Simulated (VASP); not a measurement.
# ScPd3 (Pm-3m) in VASP: further runs

The runs below take ScPd3 through single point, relaxation of cell and atoms, with PBEsol.

Program: VASP 6.6.1. These are calculated values, not measurements. Logs are shortened: lines on timing, memory, paths and dates and some standing lists are left out, and cuts for length are marked.

## 1. The cell of the first run

The structure is cubic, space group Pm-3m (No. 221). Conventional cell: a = 3.943 Å, b = 3.943 Å, c = 3.943 Å, α = 90.00°, β = 90.00°, γ = 90.00°. Within 3.7 Å of Sc (site symmetry m-3m) lie 12 Pd at 2.79 Å. Within 3.7 Å of Pd (site symmetry 4/mmm) lie 4 Sc at 2.79 Å and 8 Pd at 2.79 Å.

## 2. Single point, PBEsol

Input file INCAR:

```
SYSTEM = ScPd3
PREC = Accurate
ENCUT = 520
EDIFF = 1E-7
ISMEAR = 1
SIGMA = 0.1
LREAL = .False.
LASPH = .True.
NELM = 100
ALGO = Normal
ISIF = 2
LWAVE = .False.
LCHARG = .False.
GGA = PS
NBANDS = 28
```

Input file KPOINTS:

```
regular mesh
0
Gamma
  6 6 6
  0 0 0
```

Input file POSCAR:

```
ScPd3
1.0
    3.9428244814      0.0000000000      0.0000000000
    0.0000000000      3.9428244814      0.0000000000
    0.0000000000      0.0000000000      3.9428244814
Sc Pd
1 3
Direct
    0.0000000000      0.0000000000      0.0000000000
    0.0000000000      0.5000000000      0.5000000000
    0.5000000000      0.0000000000      0.5000000000
    0.5000000000      0.5000000000      0.0000000000
```

Potentials or basis: VASP PAW PBE potentials, release 64 (Sc_sv, Pd).

Started as:

```console
cat potpaw_PBE.64/Sc_sv/POTCAR potpaw_PBE.64/Pd/POTCAR > POTCAR
mpirun -np 1 vasp_std > vasp.out
```

OUTCAR:

```text
SYSTEM = ScPd3
   PREC = Accurate
   ENCUT = 520
   EDIFF = 1E-7
   ISMEAR = 1
   LREAL = .False.
   LASPH = .True.
   NELM = 100
   ISIF = 2
   GGA = PS

 ion  position               nearest neighbor table
   1  0.000  0.000  0.000-   2 2.79   3 2.79   4 2.79   2 2.79   3 2.79   2 2.79   4 2.79   2 2.79
                             3 2.79   4 2.79   3 2.79   4 2.79
   2  0.000  0.500  0.500-   1 2.79   3 2.79   4 2.79   1 2.79   4 2.79   1 2.79   3 2.79   1 2.79
                             3 2.79   4 2.79   4 2.79   3 2.79
   3  0.500  0.000  0.500-   1 2.79   2 2.79   4 2.79   1 2.79   4 2.79   2 2.79   4 2.79   4 2.79
                             1 2.79   2 2.79   1 2.79   2 2.79
   4  0.500  0.500  0.000-   1 2.79   2 2.79   3 2.79   2 2.79   3 2.79   1 2.79   3 2.79   3 2.79
                             1 2.79   2 2.79   2 2.79   1 2.79

  LATTYP: Found a simple cubic cell.
 ALAT       =     3.9428244814

  Lattice vectors:

 A1 = (   3.9428244814,   0.0000000000,   0.0000000000)
 A2 = (   0.0000000000,   3.9428244814,   0.0000000000)
 A3 = (   0.0000000000,   0.0000000000,   3.9428244814)

Analysis of symmetry for initial positions (statically):
=====================================================================
 Subroutine PRICEL returns:
 Original cell was already a primitive cell.

 Routine SETGRP: Setting up the symmetry group for a
 simple cubic supercell.

 Subroutine GETGRP returns: Found 48 space group operations
 (whereof 48 operations were pure point group operations)
 out of a pool of 48 trial point group operations.

The static configuration has the point symmetry O_h .

Analysis of symmetry for dynamics (positions and initial velocities):
=====================================================================
 Subroutine PRICEL returns:
 Original cell was already a primitive cell.

 Routine SETGRP: Setting up the symmetry group for a
 simple cubic supercell.

 Subroutine GETGRP returns: Found 48 space group operations
 (whereof 48 operations were pure point group operations)
 out of a pool of 48 trial point group operations.

The dynamic configuration has the point symmetry O_h .

 Subroutine INISYM returns: Found 48 space group operations
 (whereof 48 operations are pure point group operations),
 and found     1 'primitive' translations

----------------------------------------------------------------------------------------

                                     Primitive cell

  volume of cell :      61.2946

  direct lattice vectors                    reciprocal lattice vectors
     3.942824481  0.000000000  0.000000000     0.253625289  0.000000000  0.000000000
     0.000000000  3.942824481  0.000000000     0.000000000  0.253625289  0.000000000
     0.000000000  0.000000000  3.942824481     0.000000000  0.000000000  0.253625289

  length of vectors
     3.942824481  3.942824481  3.942824481     0.253625289  0.253625289  0.253625289

  position of ions in fractional coordinates (direct lattice)
     0.000000000  0.000000000  0.000000000
     0.000000000  0.500000000  0.500000000
     0.500000000  0.000000000  0.500000000
     0.500000000  0.500000000  0.000000000

  ion indices of the primitive-cell ions
   primitive index   ion index
                 1           1
                 2           2
                 3           3
                 4           4

----------------------------------------------------------------------------------------

 KPOINTS: regular mesh

Automatic generation of k-mesh.
 Grid dimensions read from file:
 generate k-points for:    6    6    6

 Generating k-lattice:

  Cartesian coordinates                     Fractional coordinates (reciprocal lattice)
     0.042270882  0.000000000  0.000000000     0.166666667  0.000000000  0.000000000
     0.000000000  0.042270882  0.000000000     0.000000000  0.166666667  0.000000000
     0.000000000  0.000000000  0.042270882     0.000000000  0.000000000  0.166666667

  Length of vectors
     0.042270882  0.042270882  0.042270882

  Shift w.r.t. Gamma in fractional coordinates (k-lattice)
     0.000000000  0.000000000  0.000000000

 Subroutine IBZKPT returns following result:
 ===========================================

 Found     20 irreducible k-points:

 Following reciprocal coordinates:
            Coordinates               Weight
  0.000000  0.000000  0.000000      1.000000
  0.166667  0.000000  0.000000      6.000000
  0.333333  0.000000  0.000000      6.000000
  0.500000  0.000000  0.000000      3.000000
  0.166667  0.166667  0.000000     12.000000
  0.333333  0.166667  0.000000     24.000000
[... 12 lines left out ...]
  0.500000  0.500000  0.333333      6.000000
  0.500000  0.500000  0.500000      1.000000
   k-points           NKPTS =     20   k-points in BZ     NKDIM =     20   number of bands    NBANDS=     28
   number of dos      NEDOS =    301   number of ions     NIONS =      4
   total plane-waves  NPLWV =  27000
   dimension x,y,z NGX =    30 NGY =   30 NGZ =   30
   dimension x,y,z NGXF=    60 NGYF=   60 NGZF=   60
   ions per type =               1   3
   NGX,Y,Z   is equivalent  to a cutoff of  12.65, 12.65, 12.65 a.u.
   NGXF,Y,Z  is equivalent  to a cutoff of  25.30, 25.30, 25.30 a.u.
 SYSTEM =  ScPd3
   PREC   = accura    normal or accurate (medium, high low for compatibility)
   ISTART =      0    job   : 0-new  1-cont  2-samecut
   ICHARG =      2    charge: 1-file 2-atom 10-const
   ISPIN  =      1    spin polarized calculation?
   LNONCOLLINEAR =      F non collinear calculations
   LSORBIT =      F    spin-orbit coupling
   LASPH  =      T    aspherical Exc in radial PAW
   ENCUT  =  520.0 eV  38.22 Ry    6.18 a.u.   7.33  7.33  7.33*2*pi/ulx,y,z
   NELM   =    100;   NELMIN=  2; NELMDL= -5     # of ELM steps
   EDIFF  = 0.1E-06   stopping-criterion for ELM
   LREAL  =      F    real-space projection
   EDIFFG = 0.1E-05   stopping-criterion for IOM
   NSW    =      0    number of steps for IOM
   IBRION =     -1    ionic relax: 0-MD 1-quasi-New 2-CG
   NFREE  =      0    steps in history (QN), initial steepest desc. (CG)
   ISIF   =      2    stress and relaxation
   ISYM   =      2    0-nonsym 1-usesym 2-fastsym
   POTIM  = 0.5000    time-step for ionic-motion
   TEBEG  =    0.0;   TEEND  =   0.0 temperature during run
   PSTRESS=    0.0 pullay stress
   NELECT =      41.0000    total number of electrons
   NUPDOWN=      -1.0000    fix difference up-down
   EMIN   =  10.00;   EMAX   =-10.00  energy-range for DOS
   EFERMI =   0.00;   METHOD = LEGACY
   ISMEAR =     1;   SIGMA  =   0.10  broadening in eV -4-tet -1-fermi 0-gaus
   EFERMI_NEDOS =   21; number of points for ismear=-14 and -15
   IALGO  =     38    algorithm
   IMIX   =      4    mixing-type and parameters
     AMIX     =   0.40;   BMIX     =  1.00
     AMIX_MAG =   1.60;   BMIX_MAG =  1.00
  volume/ion in A,a.u.               =      15.32       103.41
  Fermi-wavevector in a.u.,A,eV,Ry     =   1.431733  2.705583 27.890026  2.049859
  Thomas-Fermi vector in A             =   2.551437
   LORBIT       =      0    0 simple, 1 ext, 2 COOP (PROOUT), +10 PAW based schemes
   GGA     = PS    functional components
   LHFCALC =     F    Hartree Fock is set to
   AEXX    =    0.0000 exact exchange contribution
   IVDW    =     0    specifies the selected vdW correction
   LEPSILON=     F    determine dielectric tensor
   LRPA    =     F    only Hartree local field effects (RPA)
 non-spin polarized calculation
 Methfessel and Paxton  Order N= 1 SIGMA  =   0.10
  energy-cutoff  :      520.00
  volume of cell :       61.29
 maximum number of plane-waves:      1671
 NGX is ok and might be reduce to    30
   NGX = 15   NGY = 15   NGZ = 15

 number of electron      41.0000012 magnetization

 Free energy of the ion-electron system (eV)
  ---------------------------------------------------
  ext. energy  EPLUGINS =         0.00000000
  ---------------------------------------------------
  free energy    TOTEN  =       -27.89176311 eV

  energy without entropy =      -27.89055097  energy(sigma->0) =      -27.89135906

 E-fermi :   8.6432     XC(G=0): -12.8861

 val. band max:        8.6128579458   @ k =   0.1667   0.1667   0.1667
 cond. band min:       8.6544671921   @ k =   0.5000   0.3333   0.3333
 fundamental gap:      0.0416092463
 Fermi energy:         8.6431938142

 k-point     1 :       0.0000    0.0000    0.0000
  band No.  band energies     occupation
      1     -40.2516      2.00000
      2     -18.9837      2.00000
      3     -18.9837      2.00000
      4     -18.9837      2.00000
      5       1.7853      2.00000
      6       3.5493      2.00000
[... 20 lines left out ...]
     27      12.7555      0.00000
     28      12.7555      0.00000

 k-point     2 :       0.1667    0.0000    0.0000
  band No.  band energies     occupation
      1     -40.2508      2.00000
      2     -18.9963      2.00000
      3     -18.9852      2.00000
      4     -18.9852      2.00000
      5       2.1175      2.00000
      6       3.7307      2.00000
[... 20 lines left out ...]
     27      13.8602      0.00000
     28      13.8602      0.00000

 k-point     3 :       0.3333    0.0000    0.0000
  band No.  band energies     occupation
      1     -40.2492      2.00000
      2     -19.0212      2.00000
      3     -18.9882      2.00000
      4     -18.9882      2.00000
      5       3.0056      2.00000
      6       4.1171      2.00000
[... 20 lines left out ...]
     27      15.7543      0.00000
     28      15.7543      0.00000

 k-point     4 :       0.5000    0.0000    0.0000
  band No.  band energies     occupation
      1     -40.2484      2.00000
      2     -19.0336      2.00000
      3     -18.9897      2.00000
      4     -18.9897      2.00000
      5       3.7399      2.00000
      6       4.2758      2.00000
[... 20 lines left out ...]
     27      17.6885      0.00000
     28      17.6936      0.00000

 k-point     5 :       0.1667    0.1667    0.0000
  band No.  band energies     occupation
      1     -40.2501      2.00000
      2     -18.9998      2.00000
      3     -18.9935      2.00000
      4     -18.9867      2.00000
      5       2.4307      2.00000
      6       3.9006      2.00000
[... 20 lines left out ...]
     27      13.5536      0.00000
     28      14.7501      0.00000

 k-point     6 :       0.3333    0.1667    0.0000
  band No.  band energies     occupation
      1     -40.2487      2.00000
      2     -19.0198      2.00000
      3     -18.9970      2.00000
      4     -18.9895      2.00000
      5       3.2678      2.00000
      6       4.3107      2.00000
[... 339 lines left out ...]
      5       3.7892      2.00000
      6       4.1982      2.00000
[... 20 lines left out ...]
     27      13.1662      0.00000
     28      13.2986      0.00000

 k-point    18 :       0.5000    0.3333    0.3333
  band No.  band energies     occupation
      1     -40.2469      2.00000
      2     -19.0162      2.00000
      3     -19.0114      2.00000
      4     -19.0053      2.00000
      5       3.9158      2.00000
      6       4.0296      2.00000
[... 20 lines left out ...]
     27      12.9990      0.00000
     28      13.4412      0.00000

 k-point    19 :       0.5000    0.5000    0.3333
  band No.  band energies     occupation
      1     -40.2468      2.00000
      2     -19.0133      2.00000
      3     -19.0133      2.00000
      4     -19.0065      2.00000
      5       3.9311      2.00000
      6       3.9384      2.00000
[... 20 lines left out ...]
     27      12.3713      0.00000
     28      12.9224      0.00000

 k-point    20 :       0.5000    0.5000    0.5000
  band No.  band energies     occupation
      1     -40.2467      2.00000
      2     -19.0103      2.00000
      3     -19.0103      2.00000
      4     -19.0103      2.00000
      5       3.7519      2.00000
      6       3.7628      2.00000
[... 20 lines left out ...]
     27      12.3806      0.00000
     28      12.3806      0.00000

------------------------ aborting loop because EDIFF is reached ----------------------------------------

  FORCE on cell =-STRESS in cart. coord.  units (eV):
  Direction    XX          YY          ZZ          XY          YZ          ZX
  --------------------------------------------------------------------------------------
  -------------------------------------------------------------------------------------
  Total        0.0424745      0.0424745      0.0424745     -0.0000000      0.0000000     -0.0000000
  in kB        1.1102380      1.1102380      1.1102380     -0.0000000      0.0000000     -0.0000000
  external PRESSURE =       1.1102380 kB  Pullay stress =       0.0000000 kB

 VOLUME and BASIS-vectors are now :
 -----------------------------------------------------------------------------
  energy-cutoff  :      520.00
  volume of cell :       61.29
      direct lattice vectors                 reciprocal lattice vectors
     3.942824481  0.000000000  0.000000000     0.253625289  0.000000000  0.000000000
     0.000000000  3.942824481  0.000000000     0.000000000  0.253625289  0.000000000
     0.000000000  0.000000000  3.942824481     0.000000000  0.000000000  0.253625289

 POSITION                                       TOTAL-FORCE (eV/Angst)
 -----------------------------------------------------------------------------------
      0.00000      0.00000      0.00000         0.000000      0.000000      0.000000
      0.00000      1.97141      1.97141         0.000000      0.000000      0.000000
      1.97141      0.00000      1.97141         0.000000      0.000000      0.000000
      1.97141      1.97141      0.00000         0.000000      0.000000      0.000000
 -----------------------------------------------------------------------------------
    total drift:                                0.000000      0.000000     -0.000000

  FREE ENERGIE OF THE ION-ELECTRON SYSTEM (eV)
  ---------------------------------------------------
  free  energy   TOTEN  =       -27.8917631076 eV

  energy  without entropy=      -27.8905509735  energy(sigma->0) =      -27.89135906
```

Run time: 16 s. Hardware: 1 thread of Intel Xeon 6975P-C (Granite Rapids), shared host; peak memory 0.18 GiB.

Results:

```yaml
Free_energy: -27.8918 eV
Pressure: 0.1 GPa
Band_gap_on_the_k_mesh: zero (an odd number of electrons rules out a gap without spin polarisation)
```

Levels at points of the mesh, in eV from the Fermi level:
```csv
k point,band 17,band 18,band 19,band 20,band 21,band 22,band 23,band 24
"(0.00, 0.00, 0.00)",-0.29,0.16,0.16,0.16,3.10,3.10,3.36,3.36
"(0.50, 0.00, 0.00)",-1.67,-1.56,-1.54,-0.77,0.17,1.82,1.82,2.45
"(0.50, 0.50, 0.00)",-1.92,-1.92,-1.50,-1.34,-0.75,2.18,2.18,2.31
"(0.50, 0.50, 0.50)",-0.19,-0.19,-0.19,0.85,1.11,1.11,1.11,2.61
```

Caveat: the PAW data sets were made with another functional, which shifts forces and pressure a little.

(Continued in part 2 of 2.)

The gap in the log of VASP goes by the Fermi energy; the results here count the filled bands.